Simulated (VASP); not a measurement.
# LiPt2 (Fd-3m) in VASP: settings compared

Aim: see how the results for LiPt2 move with the level of theory and the settings. Levels: LDA, BLYP, PBEsol. Tasks: single point.

Everything below comes from runs of VASP 6.6.1. Logs are shortened: lines on timing, memory, paths and dates and some standing lists are left out, and cuts for length are marked.

## (1) The cell of the first run

It takes space group Fd-3m (No. 227, cubic). The conventional cell has a = 7.600 Å, b = 7.600 Å, c = 7.600 Å, α = 90.00°, β = 90.00°, γ = 90.00°. Within 4.1 Å of Li (site symmetry -43m) lie 12 Pt at 3.15 Å and 4 Li at 3.29 Å. Pt (site symmetry -3m) has 6 Pt at 2.69 Å and 6 Li at 3.15 Å within 3.5 Å.

## (2) Single point, LDA

Input file INCAR:

```
SYSTEM = LiPt2
  PREC = Accurate
  ENCUT = 520
  EDIFF = 1E-6
  ISMEAR = -1
  SIGMA = 0.1
  LREAL = .FALSE.
  LASPH = .TRUE.
  NELM = 80
  ALGO = Normal
  ISIF = 2
  LWAVE = .FALSE.
  LCHARG = .TRUE.
  LELF = .TRUE.
  LVHAR = .TRUE.
  NBANDS = 32
```

Input file KPOINTS:

```
Automatic mesh
0
G
  5 5 5
  0 0 0
```

Input file POSCAR:

```
LiPt2
1.0
    0.0000000000      3.8000000000      3.8000000000
    3.8000000000      0.0000000000      3.8000000000
    3.8000000000      3.8000000000      0.0000000000
Li Pt
2 4
Direct
    0.0000000000      0.0000000000      0.0000000000
    0.2500000000      0.2500000000      0.2500000000
    0.6250000000      0.6250000000      0.6250000000
    0.1250000000      0.6250000000      0.6250000000
    0.6250000000      0.6250000000      0.1250000000
    0.6250000000      0.1250000000      0.6250000000
```

Potentials or basis: VASP PAW LDA potentials, release 64 (Li_sv, Pt).

On the command line:

```console
$ cat potpaw_LDA.64/Li_sv/POTCAR potpaw_LDA.64/Pt/POTCAR > POTCAR
$ mpirun -np 1 vasp_std > vasp.out
```

OUTCAR:

```text
SYSTEM = LiPt2
   PREC = Accurate
   ENCUT = 520
   EDIFF = 1E-6
   ISMEAR = -1
   LREAL = .FALSE.
   LASPH = .TRUE.
   NELM = 80
   ISIF = 2

 ion  position               nearest neighbor table
   1  0.000  0.000  0.000-
   2  0.250  0.250  0.250-
   3  0.625  0.625  0.625-   4 2.69   5 2.69   6 2.69   5 2.69   6 2.69   4 2.69
   4  0.125  0.625  0.625-   3 2.69   5 2.69   6 2.69   3 2.69   5 2.69   6 2.69
   5  0.625  0.625  0.125-   3 2.69   3 2.69   4 2.69   6 2.69   6 2.69   4 2.69
   6  0.625  0.125  0.625-   3 2.69   5 2.69   3 2.69   4 2.69   5 2.69   4 2.69

  LATTYP: Found a face centered cubic cell.
 ALAT       =     7.6000000000

  Lattice vectors:

 A1 = (   0.0000000000,   3.8000000000,   3.8000000000)
 A2 = (   3.8000000000,   0.0000000000,   3.8000000000)
 A3 = (   3.8000000000,   3.8000000000,   0.0000000000)

Analysis of symmetry for initial positions (statically):
=====================================================================
 Subroutine PRICEL returns:
 Original cell was already a primitive cell.

 Routine SETGRP: Setting up the symmetry group for a
 face centered cubic supercell.

 Subroutine GETGRP returns: Found 48 space group operations
 (whereof 24 operations were pure point group operations)
 out of a pool of 48 trial point group operations.

The static configuration has the point symmetry T_d .
 The point group associated with its full space group is O_h .

Analysis of symmetry for dynamics (positions and initial velocities):
=====================================================================
 Subroutine PRICEL returns:
 Original cell was already a primitive cell.

 Routine SETGRP: Setting up the symmetry group for a
 face centered cubic supercell.

 Subroutine GETGRP returns: Found 48 space group operations
 (whereof 24 operations were pure point group operations)
 out of a pool of 48 trial point group operations.

The dynamic configuration has the point symmetry T_d .
 The point group associated with its full space group is O_h .

 Subroutine INISYM returns: Found 48 space group operations
 (whereof 24 operations are pure point group operations),
 and found     1 'primitive' translations

----------------------------------------------------------------------------------------

                                     Primitive cell

  volume of cell :     109.7440

  direct lattice vectors                    reciprocal lattice vectors
     0.000000000  3.800000000  3.800000000    -0.131578947  0.131578947  0.131578947
     3.800000000  0.000000000  3.800000000     0.131578947 -0.131578947  0.131578947
     3.800000000  3.800000000  0.000000000     0.131578947  0.131578947 -0.131578947

  length of vectors
     5.374011537  5.374011537  5.374011537     0.227901422  0.227901422  0.227901422

  position of ions in fractional coordinates (direct lattice)
     0.000000000  0.000000000  0.000000000
     0.250000000  0.250000000  0.250000000
     0.625000000  0.625000000  0.625000000
     0.125000000  0.625000000  0.625000000
     0.625000000  0.625000000  0.125000000
     0.625000000  0.125000000  0.625000000

  ion indices of the primitive-cell ions
   primitive index   ion index
                 1           1
                 2           2
                 3           3
                 4           4
                 5           5
                 6           6

----------------------------------------------------------------------------------------

 KPOINTS: Automatic mesh

Automatic generation of k-mesh.
 Grid dimensions read from file:
 generate k-points for:    5    5    5

 Generating k-lattice:

  Cartesian coordinates                     Fractional coordinates (reciprocal lattice)
    -0.026315789  0.026315789  0.026315789     0.200000000  0.000000000  0.000000000
     0.026315789 -0.026315789  0.026315789     0.000000000  0.200000000  0.000000000
     0.026315789  0.026315789 -0.026315789     0.000000000  0.000000000  0.200000000

  Length of vectors
     0.045580284  0.045580284  0.045580284

  Shift w.r.t. Gamma in fractional coordinates (k-lattice)
     0.000000000  0.000000000  0.000000000

 Subroutine IBZKPT returns following result:
 ===========================================

 Found     10 irreducible k-points:

 Following reciprocal coordinates:
            Coordinates               Weight
  0.000000  0.000000  0.000000      1.000000
  0.200000  0.000000  0.000000      8.000000
  0.400000  0.000000  0.000000      8.000000
  0.200000  0.200000  0.000000      6.000000
  0.400000  0.200000  0.000000     24.000000
 -0.400000  0.200000  0.000000     24.000000
 -0.200000  0.200000  0.000000     12.000000
  0.400000  0.400000  0.000000      6.000000
 -0.400000  0.400000  0.000000     12.000000
 -0.400000  0.400000  0.200000     24.000000
   k-points           NKPTS =     10   k-points in BZ     NKDIM =     10   number of bands    NBANDS=     32
   number of dos      NEDOS =    301   number of ions     NIONS =      6
   total plane-waves  NPLWV =  64000
   dimension x,y,z NGX =    40 NGY =   40 NGZ =   40
   dimension x,y,z NGXF=    80 NGYF=   80 NGZF=   80
   ions per type =               2   4
   NGX,Y,Z   is equivalent  to a cutoff of  12.37, 12.37, 12.37 a.u.
   NGXF,Y,Z  is equivalent  to a cutoff of  24.75, 24.75, 24.75 a.u.
 SYSTEM =  LiPt2
   PREC   = accura    normal or accurate (medium, high low for compatibility)
   ISTART =      0    job   : 0-new  1-cont  2-samecut
   ICHARG =      2    charge: 1-file 2-atom 10-const
   ISPIN  =      1    spin polarized calculation?
   LNONCOLLINEAR =      F non collinear calculations
   LSORBIT =      F    spin-orbit coupling
   LASPH  =      T    aspherical Exc in radial PAW
   ENCUT  =  520.0 eV  38.22 Ry    6.18 a.u.   9.99  9.99  9.99*2*pi/ulx,y,z
   NELM   =     80;   NELMIN=  2; NELMDL= -5     # of ELM steps
   EDIFF  = 0.1E-05   stopping-criterion for ELM
   LREAL  =      F    real-space projection
   EDIFFG = 0.1E-04   stopping-criterion for IOM
   NSW    =      0    number of steps for IOM
   IBRION =     -1    ionic relax: 0-MD 1-quasi-New 2-CG
   NFREE  =      0    steps in history (QN), initial steepest desc. (CG)
   ISIF   =      2    stress and relaxation
   ISYM   =      2    0-nonsym 1-usesym 2-fastsym
   POTIM  = 0.5000    time-step for ionic-motion
   TEBEG  =    0.0;   TEEND  =   0.0 temperature during run
   PSTRESS=    0.0 pullay stress
   NELECT =      46.0000    total number of electrons
   NUPDOWN=      -1.0000    fix difference up-down
   EMIN   =  10.00;   EMAX   =-10.00  energy-range for DOS
   EFERMI =   0.00;   METHOD = LEGACY
   ISMEAR =    -1;   SIGMA  =   0.10  broadening in eV -4-tet -1-fermi 0-gaus
   EFERMI_NEDOS =   21; number of points for ismear=-14 and -15
   IALGO  =     38    algorithm
   IMIX   =      4    mixing-type and parameters
     AMIX     =   0.40;   BMIX     =  1.00
     AMIX_MAG =   1.60;   BMIX_MAG =  1.00
  volume/ion in A,a.u.               =      18.29       123.43
  Fermi-wavevector in a.u.,A,eV,Ry     =   1.225182  2.315258 20.423301  1.501070
  Thomas-Fermi vector in A             =   2.360229
   LORBIT       =      0    0 simple, 1 ext, 2 COOP (PROOUT), +10 PAW based schemes
   GGA     = CA    functional components
   LHFCALC =     F    Hartree Fock is set to
   AEXX    =    0.0000 exact exchange contribution
   IVDW    =     0    specifies the selected vdW correction
   LEPSILON=     F    determine dielectric tensor
   LRPA    =     F    only Hartree local field effects (RPA)
 non-spin polarized calculation
  energy-cutoff  :      520.00
  volume of cell :      109.74
 maximum number of plane-waves:      2964
   NGX = 19   NGY = 19   NGZ = 19

 number of electron      45.9999987 magnetization

 Free energy of the ion-electron system (eV)
  ---------------------------------------------------
  ext. energy  EPLUGINS =         0.00000000
  ---------------------------------------------------
  free energy    TOTEN  =       -35.64938342 eV

  energy without entropy =      -35.52267814  energy(sigma->0) =      -35.58603078

 E-fermi :   5.2144     XC(G=0): -10.7319

 val. band max:        5.1822151644   @ k =  -0.4000   0.4000   0.2000
 cond. band min:       5.3004791076   @ k =   0.2000   0.0000   0.0000
 fundamental gap:      0.1182639432
 Fermi energy:         5.2144194192

 k-point     1 :       0.0000    0.0000    0.0000
  band No.  band energies     occupation
      1     -39.6189      2.00000
      2     -39.6135      2.00000
      3      -3.1366      2.00000
      4      -0.1659      2.00000
      5      -0.1659      2.00000
      6      -0.1659      2.00000
[... 24 lines left out ...]
     31      11.1179      0.00000
     32      11.1179      0.00000

 k-point     2 :       0.2000    0.0000    0.0000
  band No.  band energies     occupation
      1     -39.6186      2.00000
      2     -39.6139      2.00000
      3      -2.8088      2.00000
      4      -0.0700      2.00000
      5       0.0486      2.00000
      6       0.0486      2.00000
[... 24 lines left out ...]
     31      11.5445      0.00000
     32      12.0409      0.00000

 k-point     3 :       0.4000    0.0000    0.0000
  band No.  band energies     occupation
      1     -39.6178      2.00000
      2     -39.6147      2.00000
      3      -2.1600      2.00000
      4       0.3718      2.00000
      5       0.3879      2.00000
      6       0.3879      2.00000
[... 24 lines left out ...]
     31      12.7970      0.00000
     32      12.7970      0.00000

 k-point     4 :       0.2000    0.2000    0.0000
  band No.  band energies     occupation
      1     -39.6185      2.00000
      2     -39.6140      2.00000
      3      -2.6787      2.00000
      4      -0.1243      2.00000
      5       0.1724      2.00000
      6       0.1724      2.00000
[... 24 lines left out ...]
     31      12.3997      0.00000
     32      12.4784      0.00000

 k-point     5 :       0.4000    0.2000    0.0000
  band No.  band energies     occupation
      1     -39.6177      2.00000
      2     -39.6148      2.00000
      3      -2.0302      2.00000
      4       0.0158      2.00000
      5       0.5585      2.00000
      6       0.5733      2.00000
[... 24 lines left out ...]
     31      12.8951      0.00000
     32      13.8595      0.00000

 k-point     6 :      -0.4000    0.2000    0.0000
  band No.  band energies     occupation
      1     -39.6173      2.00000
      2     -39.6152      2.00000
      3      -1.7046      2.00000
      4       0.3237      2.00000
      5       0.7033      2.00000
      6       0.7753      2.00000
[... 24 lines left out ...]
     31      12.4423      0.00000
     32      12.8945      0.00000

 k-point     7 :      -0.2000    0.2000    0.0000
  band No.  band energies     occupation
      1     -39.6180      2.00000
      2     -39.6144      2.00000
      3      -2.3152      2.00000
      4       0.0346      2.00000
      5       0.3384      2.00000
      6       0.4126      2.00000
[... 24 lines left out ...]
     31      11.8230      0.00000
     32      13.0482      0.00000

 k-point     8 :       0.4000    0.4000    0.0000
  band No.  band energies     occupation
      1     -39.6171      2.00000
      2     -39.6154      2.00000
      3      -1.4471      2.00000
      4      -0.2867      2.00000
      5       0.9084      2.00000
      6       1.0535      2.00000
[... 24 lines left out ...]
     31      13.7343      0.00000
     32      14.5832      0.00000

 k-point     9 :      -0.4000    0.4000    0.0000
  band No.  band energies     occupation
      1     -39.6165      2.00000
      2     -39.6160      2.00000
      3      -0.9687      2.00000
      4      -0.3893      2.00000
      5       0.9276      2.00000
      6       0.9886      2.00000
[... 24 lines left out ...]
     31      13.1330      0.00000
     32      14.0349      0.00000

 k-point    10 :      -0.4000    0.4000    0.2000
  band No.  band energies     occupation
      1     -39.6169      2.00000
      2     -39.6156      2.00000
      3      -1.3018      2.00000
      4      -0.1000      2.00000
      5       0.7696      2.00000
      6       1.0281      2.00000
[... 24 lines left out ...]
     31      13.5551      0.00000
     32      13.9955      0.00000

------------------------ aborting loop because EDIFF is reached ----------------------------------------

  FORCE on cell =-STRESS in cart. coord.  units (eV):
  Direction    XX          YY          ZZ          XY          YZ          ZX
  --------------------------------------------------------------------------------------
  -------------------------------------------------------------------------------------
  Total       -9.8578487     -9.8578487     -9.8578487     -0.0000000     -0.0000000     -0.0000000
  in kB     -143.9169494   -143.9169494   -143.9169494     -0.0000000     -0.0000000     -0.0000000
  external PRESSURE =    -143.9169494 kB  Pullay stress =       0.0000000 kB

 VOLUME and BASIS-vectors are now :
 -----------------------------------------------------------------------------
  energy-cutoff  :      520.00
  volume of cell :      109.74
      direct lattice vectors                 reciprocal lattice vectors
     0.000000000  3.800000000  3.800000000    -0.131578947  0.131578947  0.131578947
     3.800000000  0.000000000  3.800000000     0.131578947 -0.131578947  0.131578947
     3.800000000  3.800000000  0.000000000     0.131578947  0.131578947 -0.131578947

 POSITION                                       TOTAL-FORCE (eV/Angst)
 -----------------------------------------------------------------------------------
      0.00000      0.00000      0.00000        -0.000000     -0.000000     -0.000000
      1.90000      1.90000      1.90000         0.000000      0.000000      0.000000
      4.75000      4.75000      4.75000         0.000000      0.000000      0.000000
      4.75000      2.85000      2.85000         0.000000      0.000000      0.000000
      2.85000      2.85000      4.75000         0.000000      0.000000      0.000000
      2.85000      4.75000      2.85000         0.000000      0.000000      0.000000
 -----------------------------------------------------------------------------------
    total drift:                                0.000000      0.000000      0.000000

  FREE ENERGIE OF THE ION-ELECTRON SYSTEM (eV)
  ---------------------------------------------------
  free  energy   TOTEN  =       -35.6493834163 eV

  energy  without entropy=      -35.5226781431  energy(sigma->0) =      -35.58603078
```

Wall time 44 s (1 thread of AMD EPYC 7R43 (Zen 3), shared host); peak memory 0.17 GiB.

What came out:

```
Free energy            : -35.6494 eV
Band gap on the k mesh : zero (band 23 reaches 6.41 eV, above the bottom of band 24 at 4.51 eV)
```

Levels at points of the mesh, in eV from the Fermi level:
```tsv
k point	band 21	band 22	band 23	band 24	band 25	band 26
(0.00, 0.00, 0.00)	1.19	1.19	1.19	1.30	1.87	1.87
```

Caveat: the cutoff is under 1.25 times the usual one of these potentials, so pressure, stress and relaxed cells hold a basis-set (Pulay) error; spin-orbit coupling is left out, which moves the levels of the heavy elements.

## (3) Single point, BLYP

Input file INCAR:

```
SYSTEM = LiPt2
PREC = Accurate ; ENCUT = 520
EDIFF = 1E-7 ; ISMEAR = -1
SIGMA = 0.1 ; LREAL = .False.
LASPH = .True. ; NELM = 100
ALGO = Normal ; ISIF = 2
LWAVE = .False. ; LCHARG = .False.
GGA = B5 ; ALDAX = 1.0
AGGAX = 1.0 ; AGGAC = 1.0
ALDAC = 0.0 ; NBANDS = 32
```

Input file KPOINTS:

```
regular mesh
0
Gamma
  5 5 5
  0 0 0
```

POSCAR is that of step 2.

Potentials or basis: VASP PAW PBE potentials, release 64 (Li_sv, Pt).

On the command line:

```console
$ cat potpaw_PBE.64/Li_sv/POTCAR potpaw_PBE.64/Pt/POTCAR > POTCAR
$ mpirun -np 1 vasp_std > vasp.out
```

It took 94 s on 1 thread of AMD EPYC 7R43 (Zen 3), shared host; peak memory 0.2 GiB.

Results (log left out):

* Free energy: -26.8193 eV
* Band gap on the k mesh: zero (band 23 reaches 7.16 eV, above the bottom of band 24 at 5.23 eV)

Levels at points of the mesh, in eV from the Fermi level:
```
           k point  band 19  band 20  band 21  band 22  band 23  band 24  band 25  band 26  band 27  band 28
(0.00, 0.00, 0.00)    -0.77    -0.77     1.17     1.17     1.17     1.50     1.90     1.90     1.90     4.86
```

Caveat: the cutoff is under 1.25 times the usual one of these potentials, so pressure, stress and relaxed cells hold a basis-set (Pulay) error; the PAW data sets were made with another functional, which shifts forces and pressure a little; spin-orbit coupling is left out, which moves the levels of the heavy elements.

(Continued in part 2 of 2.)
